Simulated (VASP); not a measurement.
# NiRh (R-3m) in VASP: further runs

NiRh is run at these levels: PBEsol; tasks: single point.

Everything below comes from runs of VASP 6.6.1. Logs are shortened: lines on timing, memory, paths and dates and some standing lists are left out, and cuts for length are marked.

### 1 The cell of the first run

Symmetry: R-3m, No. 166, trigonal system. The conventional cell has a = 2.729 Å, b = 2.729 Å, c = 12.810 Å, α = 90.00°, β = 90.00°, γ = 120.00°. Ni (site symmetry -3m) has 6 Rh at 2.65 Å and 6 Ni at 2.73 Å within 3.5 Å. Rh (site symmetry -3m) has 6 Ni at 2.65 Å and 6 Rh at 2.73 Å within 3.5 Å.

### 2 Single point, PBEsol, collinear spin, ferromagnetic start (13.77 Å³/atom)

INCAR

```
SYSTEM = NiRh
  PREC = Accurate
  ENCUT = 520
  EDIFF = 1E-6
  ISMEAR = -1
  SIGMA = 0.05
  LREAL = .False.
  LASPH = .True.
  NELM = 150
  ALGO = Normal
  ISIF = 2
  LWAVE = .False.
  LCHARG = .False.
  ISPIN = 2
  MAGMOM = 1.5 1
  LORBIT = 11
  LMAXMIX = 4
  GGA = PS
  NBANDS = 24
```

KPOINTS

```
regular mesh
0
Gamma
  15 15 15
  0 0 0
```

POSCAR

```
NiRh
1.0
    1.3647207309      0.7879218814      4.2700022614
   -1.3647207309      0.7879218814      4.2700022614
    0.0000000000     -1.5758437627      4.2700022614
Ni Rh
1 1
Direct
    0.0000000000      0.0000000000      0.0000000000
    0.5000000000      0.5000000000      0.5000000000
```

Potentials or basis: VASP PAW PBE potentials, release 64 (Ni, Rh_pv).

Launch:

```
> cat potpaw_PBE.64/Ni/POTCAR potpaw_PBE.64/Rh_pv/POTCAR > POTCAR
> mpirun -np 1 vasp_std > vasp.out
```

OUTCAR:

```text
SYSTEM = NiRh
   PREC = Accurate
   ENCUT = 520
   EDIFF = 1E-6
   ISMEAR = -1
   LREAL = .False.
   LASPH = .True.
   NELM = 150
   ISIF = 2
   ISPIN = 2
   LORBIT = 11
   GGA = PS

 ion  position               nearest neighbor table
   1  0.000  0.000  0.000-   2 2.65   2 2.65   2 2.65   2 2.65   2 2.65   2 2.65
   2  0.500  0.500  0.500-   1 2.65   1 2.65   1 2.65   1 2.65   1 2.65   1 2.65

  LATTYP: Found a trigonal (rhomboedric) cell.
 ALAT       =     4.5515055616
 COS(alpha) =     0.8201926594

  Lattice vectors:

 A1 = (   1.3647207309,   0.7879218814,   4.2700022614)
 A2 = (  -1.3647207309,   0.7879218814,   4.2700022614)
 A3 = (   0.0000000000,  -1.5758437627,   4.2700022614)

Analysis of symmetry for initial positions (statically):
=====================================================================
 Subroutine PRICEL returns:
 Original cell was already a primitive cell.

 Routine SETGRP: Setting up the symmetry group for a
 trigonal (rhombohedral) supercell.

 Subroutine GETGRP returns: Found 12 space group operations
 (whereof 12 operations were pure point group operations)
 out of a pool of 12 trial point group operations.

The static configuration has the point symmetry D_3d.

Analysis of symmetry for dynamics (positions and initial velocities):
=====================================================================
 Subroutine PRICEL returns:
 Original cell was already a primitive cell.

 Routine SETGRP: Setting up the symmetry group for a
 trigonal (rhombohedral) supercell.

 Subroutine GETGRP returns: Found 12 space group operations
 (whereof 12 operations were pure point group operations)
 out of a pool of 12 trial point group operations.

The dynamic configuration has the point symmetry D_3d.

Analysis of structural, dynamic, and magnetic symmetry:
=====================================================================
 Subroutine PRICEL returns:
 Original cell was already a primitive cell.

 Routine SETGRP: Setting up the symmetry group for a
 trigonal (rhombohedral) supercell.

 Subroutine GETGRP returns: Found 12 space group operations
 (whereof 12 operations were pure point group operations)
 out of a pool of 12 trial point group operations.

The overall configuration has the point symmetry D_3d.

 Subroutine INISYM returns: Found 12 space group operations
 (whereof 12 operations are pure point group operations),
 and found     1 'primitive' translations

----------------------------------------------------------------------------------------

                                     Primitive cell

  volume of cell :      27.5490

  direct lattice vectors                    reciprocal lattice vectors
     1.364720731  0.787921881  4.270002261     0.366375324  0.211526892  0.078063971
    -1.364720731  0.787921881  4.270002261    -0.366375324  0.211526892  0.078063971
     0.000000000 -1.575843763  4.270002261     0.000000000 -0.423053784  0.078063971

  length of vectors
     4.551505562  4.551505562  4.551505562     0.430195871  0.430195871  0.430195871

  position of ions in fractional coordinates (direct lattice)
     0.000000000  0.000000000  0.000000000
     0.500000000  0.500000000  0.500000000

  ion indices of the primitive-cell ions
   primitive index   ion index
                 1           1
                 2           2

----------------------------------------------------------------------------------------

 KPOINTS: regular mesh

Automatic generation of k-mesh.
 Grid dimensions read from file:
 generate k-points for:   15   15   15

 Generating k-lattice:

  Cartesian coordinates                     Fractional coordinates (reciprocal lattice)
     0.024425022  0.014101793  0.005204265     0.066666667  0.000000000  0.000000000
    -0.024425022  0.014101793  0.005204265     0.000000000  0.066666667  0.000000000
     0.000000000 -0.028203586  0.005204265    -0.000000000 -0.000000000  0.066666667

  Length of vectors
     0.028679725  0.028679725  0.028679725

  Shift w.r.t. Gamma in fractional coordinates (k-lattice)
     0.000000000  0.000000000  0.000000000

 Subroutine IBZKPT returns following result:
 ===========================================

 Found    344 irreducible k-points:

 Following reciprocal coordinates:
            Coordinates               Weight
  0.000000  0.000000  0.000000      1.000000
  0.066667 -0.000000 -0.000000      6.000000
  0.133333 -0.000000  0.000000      6.000000
  0.200000 -0.000000  0.000000      6.000000
  0.266667 -0.000000  0.000000      6.000000
  0.333333  0.000000 -0.000000      6.000000
[... 16 lines left out ...]
  0.133333  0.133333  0.000000      6.000000
  0.200000  0.133333  0.000000     12.000000
 [... further k-points ...]
   k-points           NKPTS =    344   k-points in BZ     NKDIM =    344   number of bands    NBANDS=     24
   number of dos      NEDOS =    301   number of ions     NIONS =      2
   total plane-waves  NPLWV =  46656
   dimension x,y,z NGX =    36 NGY =   36 NGZ =   36
   dimension x,y,z NGXF=    72 NGYF=   72 NGZF=   72
   ions per type =               1   1
   NGX,Y,Z   is equivalent  to a cutoff of  13.15, 13.15, 13.15 a.u.
   NGXF,Y,Z  is equivalent  to a cutoff of  26.30, 26.30, 26.30 a.u.
 SYSTEM =  NiRh
   PREC   = accura    normal or accurate (medium, high low for compatibility)
   ISTART =      0    job   : 0-new  1-cont  2-samecut
   ICHARG =      2    charge: 1-file 2-atom 10-const
   ISPIN  =      2    spin polarized calculation?
   LNONCOLLINEAR =      F non collinear calculations
   LSORBIT =      F    spin-orbit coupling
   LASPH  =      T    aspherical Exc in radial PAW
   ENCUT  =  520.0 eV  38.22 Ry    6.18 a.u.   8.46  8.46  8.46*2*pi/ulx,y,z
   NELM   =    150;   NELMIN=  2; NELMDL= -5     # of ELM steps
   EDIFF  = 0.1E-05   stopping-criterion for ELM
   LREAL  =      F    real-space projection
   EDIFFG = 0.1E-04   stopping-criterion for IOM
   NSW    =      0    number of steps for IOM
   IBRION =     -1    ionic relax: 0-MD 1-quasi-New 2-CG
   NFREE  =      0    steps in history (QN), initial steepest desc. (CG)
   ISIF   =      2    stress and relaxation
   ISYM   =      2    0-nonsym 1-usesym 2-fastsym
   POTIM  = 0.5000    time-step for ionic-motion
   TEBEG  =    0.0;   TEEND  =   0.0 temperature during run
   PSTRESS=    0.0 pullay stress
   NELECT =      25.0000    total number of electrons
   NUPDOWN=      -1.0000    fix difference up-down
   EMIN   =  10.00;   EMAX   =-10.00  energy-range for DOS
   EFERMI =   0.00;   METHOD = LEGACY
   ISMEAR =    -1;   SIGMA  =   0.05  broadening in eV -4-tet -1-fermi 0-gaus
   EFERMI_NEDOS =   21; number of points for ismear=-14 and -15
   IALGO  =     38    algorithm
   IMIX   =      4    mixing-type and parameters
     AMIX     =   0.40;   BMIX     =  1.00
     AMIX_MAG =   1.60;   BMIX_MAG =  1.00
  volume/ion in A,a.u.               =      13.77        92.96
  Fermi-wavevector in a.u.,A,eV,Ry     =   1.584964  2.995148 34.179343  2.512111
  Thomas-Fermi vector in A             =   2.684501
   LORBIT       =     11    0 simple, 1 ext, 2 COOP (PROOUT), +10 PAW based schemes
   GGA     = PS    functional components
   LHFCALC =     F    Hartree Fock is set to
   AEXX    =    0.0000 exact exchange contribution
   IVDW    =     0    specifies the selected vdW correction
   LEPSILON=     F    determine dielectric tensor
   LRPA    =     F    only Hartree local field effects (RPA)
 spin polarized calculation
  energy-cutoff  :      520.00
  volume of cell :       27.55
 maximum number of plane-waves:       752
 NGX is ok and might be reduce to    36
   NGX = 17   NGY = 17   NGZ = 17

 number of electron      24.9999999 magnetization       1.3965363

 Free energy of the ion-electron system (eV)
  ---------------------------------------------------
  ext. energy  EPLUGINS =         0.00000000
  ---------------------------------------------------
  free energy    TOTEN  =       -13.90168099 eV

  energy without entropy =      -13.87271413  energy(sigma->0) =      -13.88719756

 E-fermi :   8.8375     XC(G=0): -13.1717

 val. band max:        8.8374397606   @ k =   0.4667   0.3333   0.2667
 cond. band min:       8.8389845308   @ k =  -0.1333   0.2000   0.0667
 fundamental gap:      0.0015447703
 Fermi energy:         8.8375176940

 spin component 1

 k-point     1 :       0.0000    0.0000    0.0000
  band No.  band energies     occupation
      1     -37.5865      1.00000
      2     -37.4045      1.00000
      3     -37.4045      1.00000
      4       1.1354      1.00000
      5       3.8450      1.00000
      6       6.0645      1.00000
[... 16 lines left out ...]
     23      32.3540      0.00000
     24      33.4625      0.00000

 k-point     2 :       0.0667   -0.0000   -0.0000
  band No.  band energies     occupation
      1     -37.5838      1.00000
      2     -37.4255      1.00000
      3     -37.4095      1.00000
      4       1.2788      1.00000
      5       3.9504      1.00000
      6       5.9959      1.00000
[... 586 lines left out ...]
 k-point    24 :       0.2000    0.1333    0.0000
  band No.  band energies     occupation
      1     -37.5688      1.00000
      2     -37.5362      1.00000
      3     -37.4393      1.00000
      4       2.1615      1.00000
      5       4.4719      1.00000
      6       5.6953      1.00000
[... 16 lines left out ...]
     23      31.2868      0.00000
     24      32.8569      0.00000

 [... further k-points ...]

 spin component 2

 k-point     1 :       0.0000    0.0000    0.0000
  band No.  band energies     occupation
      1     -37.0695      1.00000
      2     -36.9661      1.00000
      3     -36.9661      1.00000
      4       1.1756      1.00000
      5       4.1620      1.00000
      6       6.4877      1.00000
[... 16 lines left out ...]
     23      32.4246      0.00000
     24      33.5674      0.00000

 k-point     2 :       0.0667   -0.0000   -0.0000
  band No.  band energies     occupation
      1     -37.0667      1.00000
      2     -36.9874      1.00000
      3     -36.9712      1.00000
      4       1.3191      1.00000
      5       4.2713      1.00000
      6       6.4104      1.00000
[... 586 lines left out ...]
 k-point    24 :       0.2000    0.1333    0.0000
  band No.  band energies     occupation
      1     -37.0997      1.00000
      2     -37.0514      1.00000
      3     -37.0013      1.00000
      4       2.2072      1.00000
      5       4.8101      1.00000
      6       6.0724      1.00000
[... 16 lines left out ...]
     23      31.3789      0.00000
     24      32.9241      0.00000

 [... further k-points ...]
[... 5 lines left out ...]
  --------------------------------------------------------------------------------------
  -------------------------------------------------------------------------------------
  Total       -4.0345110     -4.0345110     -3.2414448      0.0000000     -0.0000000      0.0000000
  in kB     -234.6362877   -234.6362877   -188.5136950      0.0000000     -0.0000000      0.0000000
  external PRESSURE =    -219.2620901 kB  Pullay stress =       0.0000000 kB

 VOLUME and BASIS-vectors are now :
 -----------------------------------------------------------------------------
  energy-cutoff  :      520.00
  volume of cell :       27.55
      direct lattice vectors                 reciprocal lattice vectors
     1.364720731  0.787921881  4.270002261     0.366375324  0.211526892  0.078063971
    -1.364720731  0.787921881  4.270002261    -0.366375324  0.211526892  0.078063971
     0.000000000 -1.575843763  4.270002261     0.000000000 -0.423053784  0.078063971

 POSITION                                       TOTAL-FORCE (eV/Angst)
 -----------------------------------------------------------------------------------
      0.00000      0.00000      0.00000         0.000000      0.000000      0.000000
      0.00000      0.00000      6.40500        -0.000000      0.000000      0.000000
 -----------------------------------------------------------------------------------
    total drift:                                0.000000     -0.000000      0.000000

  FREE ENERGIE OF THE ION-ELECTRON SYSTEM (eV)
  ---------------------------------------------------
  free  energy   TOTEN  =       -13.9016809910 eV

  energy  without entropy=      -13.8727141332  energy(sigma->0) =      -13.88719756

 total charge

# of ion       s       p       d       tot
------------------------------------------
    1        0.435   0.393   8.240   9.068
    2        0.388   6.252   7.040  13.681
--------------------------------------------------
tot          0.823   6.645  15.281  22.749

 magnetization (x)

# of ion       s       p       d       tot
------------------------------------------
    1       -0.004  -0.014   0.862   0.844
    2       -0.002  -0.006   0.586   0.577
--------------------------------------------------
tot         -0.006  -0.020   1.448   1.421
```

It took 11 min on 1 thread of AMD EPYC 9R45 (Zen 5), shared host; peak memory 0.48 GiB.

Results:

* Free energy: -13.9017 eV
* Pressure: -21.9 GPa
* Net moment: 1.40 μB per cell
* Site moments: Ni +0.84; Rh +0.58 μB
* Valence electrons inside the program's atomic spheres: Ni 9.07; Rh 13.68

Stress tensor (GPa, compression positive):
```
-23.46   0.00   0.00
  0.00 -23.46   0.00
  0.00   0.00 -18.85
```

Caveat: the cell stands under tension; the PAW data sets were made with another functional, which shifts forces and pressure a little.

### 3 Single point, PBEsol, collinear spin, ferromagnetic start (10.08 Å³/atom)

This run uses another cell than the first one, of 10.08 Å³/atom.

INCAR

```
SYSTEM = NiRh
PREC = Accurate
ENCUT = 520
EDIFF = 1E-6
ISMEAR = -1
SIGMA = 0.05
LREAL = .FALSE.
LASPH = .TRUE.
NELM = 150
ALGO = Normal
ISIF = 2
LWAVE = .FALSE.
LCHARG = .TRUE.
ISPIN = 2
MAGMOM = 1.5 1
LORBIT = 11
LMAXMIX = 4
GGA = PS
LELF = .TRUE.
LVHAR = .TRUE.
NBANDS = 24
```

KPOINTS

```
regular mesh
0
G
  15 15 15
  0 0 0
```

POSCAR

```
NiRh
1.0
    1.2300111983      0.7101472964      3.8485167545
   -1.2300111983      0.7101472964      3.8485167545
    0.0000000000     -1.4202945928      3.8485167545
Ni Rh
1 1
Direct
    0.0000000000      0.0000000000      0.0000000000
    0.5000000000      0.5000000000      0.5000000000
```

Potentials or basis: VASP PAW PBE potentials, release 64 (Ni, Rh_pv).

Launch:

```
> cat potpaw_PBE.64/Ni/POTCAR potpaw_PBE.64/Rh_pv/POTCAR > POTCAR
> mpirun -np 1 vasp_std > vasp.out
```

Run time: 8.4 min. Hardware: 1 thread of Oxide Virtual Turin-like, shared host; peak memory 0.37 GiB.

It converged, with:

```yaml
Free_energy: -13.3525 eV
Pressure: 74.9 GPa
Net_moment: 0.00 μB per cell
Valence_electrons_inside_the_program's_atomic_spheres: Ni 9.73; Rh 14.32
```

Stress tensor (GPa, compression positive):
```
74.32  0.00  0.00
 0.00 74.32  0.00
 0.00  0.00 75.96
```

Levels at points of the mesh, in eV from the Fermi level:
Spin up:
```csv
k point,band 8,band 9,band 10,band 11,band 12,band 13,band 14,band 15,band 16,band 17
"(0.00, 0.00, 0.00)",-2.93,-2.93,-2.73,-1.16,-1.16,0.57,0.61,0.61,10.21,16.62
```
Spin down:
| k point | band 10 | band 11 | band 12 | band 13 | band 14 | band 15 |
| --- | --- | --- | --- | --- | --- | --- |
| (0.00, 0.00, 0.00) | -2.73 | -1.16 | -1.16 | 0.57 | 0.61 | 0.61 |

Caveat: the cell stands under pressure; the moments typed at the start vanished in this run; the PAW data sets were made with another functional, which shifts forces and pressure a little.

(Part 1 of 2 ends here.)
